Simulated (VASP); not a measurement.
A run of VASP 6.6.1 is set up as follows.

The input INCAR:

```
SYSTEM = Fe
  ALGO = Normal
  EDIFF = 1E-7
  EDIFFG = -0.002
  ENCUT = 520
  GGA = PE
  IBRION = 2
  ISIF = 3
  ISMEAR = 0
  LASPH = .True.
  LCHARG = .False.
  LREAL = .False.
  LWAVE = .False.
  NELM = 60
  NSW = 80
  PREC = Accurate
  SIGMA = 0.1
```

KPOINTS

```
k-points
0
Gamma
  20 20 20
  0 0 0
```

File POSCAR:

```
Fe                                      
1.0
   -1.3781282992      1.3781282992      1.3781282992
    1.3781282992     -1.3781282992      1.3781282992
    1.3781282992      1.3781282992     -1.3781282992
  Fe            
     1
Direct
     0.0000000000000000    0.0000000000000000    0.0000000000000000
```

Potentials or basis: VASP PAW PBE potentials, release 64 (Fe).

The run is started by

```console
$ cat potpaw_PBE.64/Fe/POTCAR > POTCAR
$ mpirun -np 1 vasp_std > vasp.out
```

Problem. Estimate the relaxed volume.

Solution. 10.47 Å³/atom.

Problem. Estimate the space group after relaxing (to 0.05 Å).

Solution. Im-3m (No. 229).

Problem. What does it give for the band gap on the k mesh?

Solution. None (metal or under the smearing width).

Problem. Estimate the relaxed cell.

Solution. a = 2.387 Å, b = 2.387 Å, c = 2.387 Å, α = 109.47°, β = 109.47°, γ = 109.47°.

Final structure:
```yaml
crystal:
  lattice:
    - [-1.37822, 1.37822, 1.37822]
    - [1.37822, -1.37822, 1.37822]
    - [1.37822, 1.37822, -1.37822]
  atoms:
    - { symbol: Fe, position: [0.00000, 0.00000, 0.00000] }
```

Caveat: the run has no spin polarisation. Spin polarisation is off, so any magnetic state and its effect on volume and gap are missing.

The PBE cell relaxation behind this took 27 s of wall time on one MPI rank of Intel Xeon Platinum 8259CL (Skylake/Cascade Lake). The host was shared, so the time is rough.
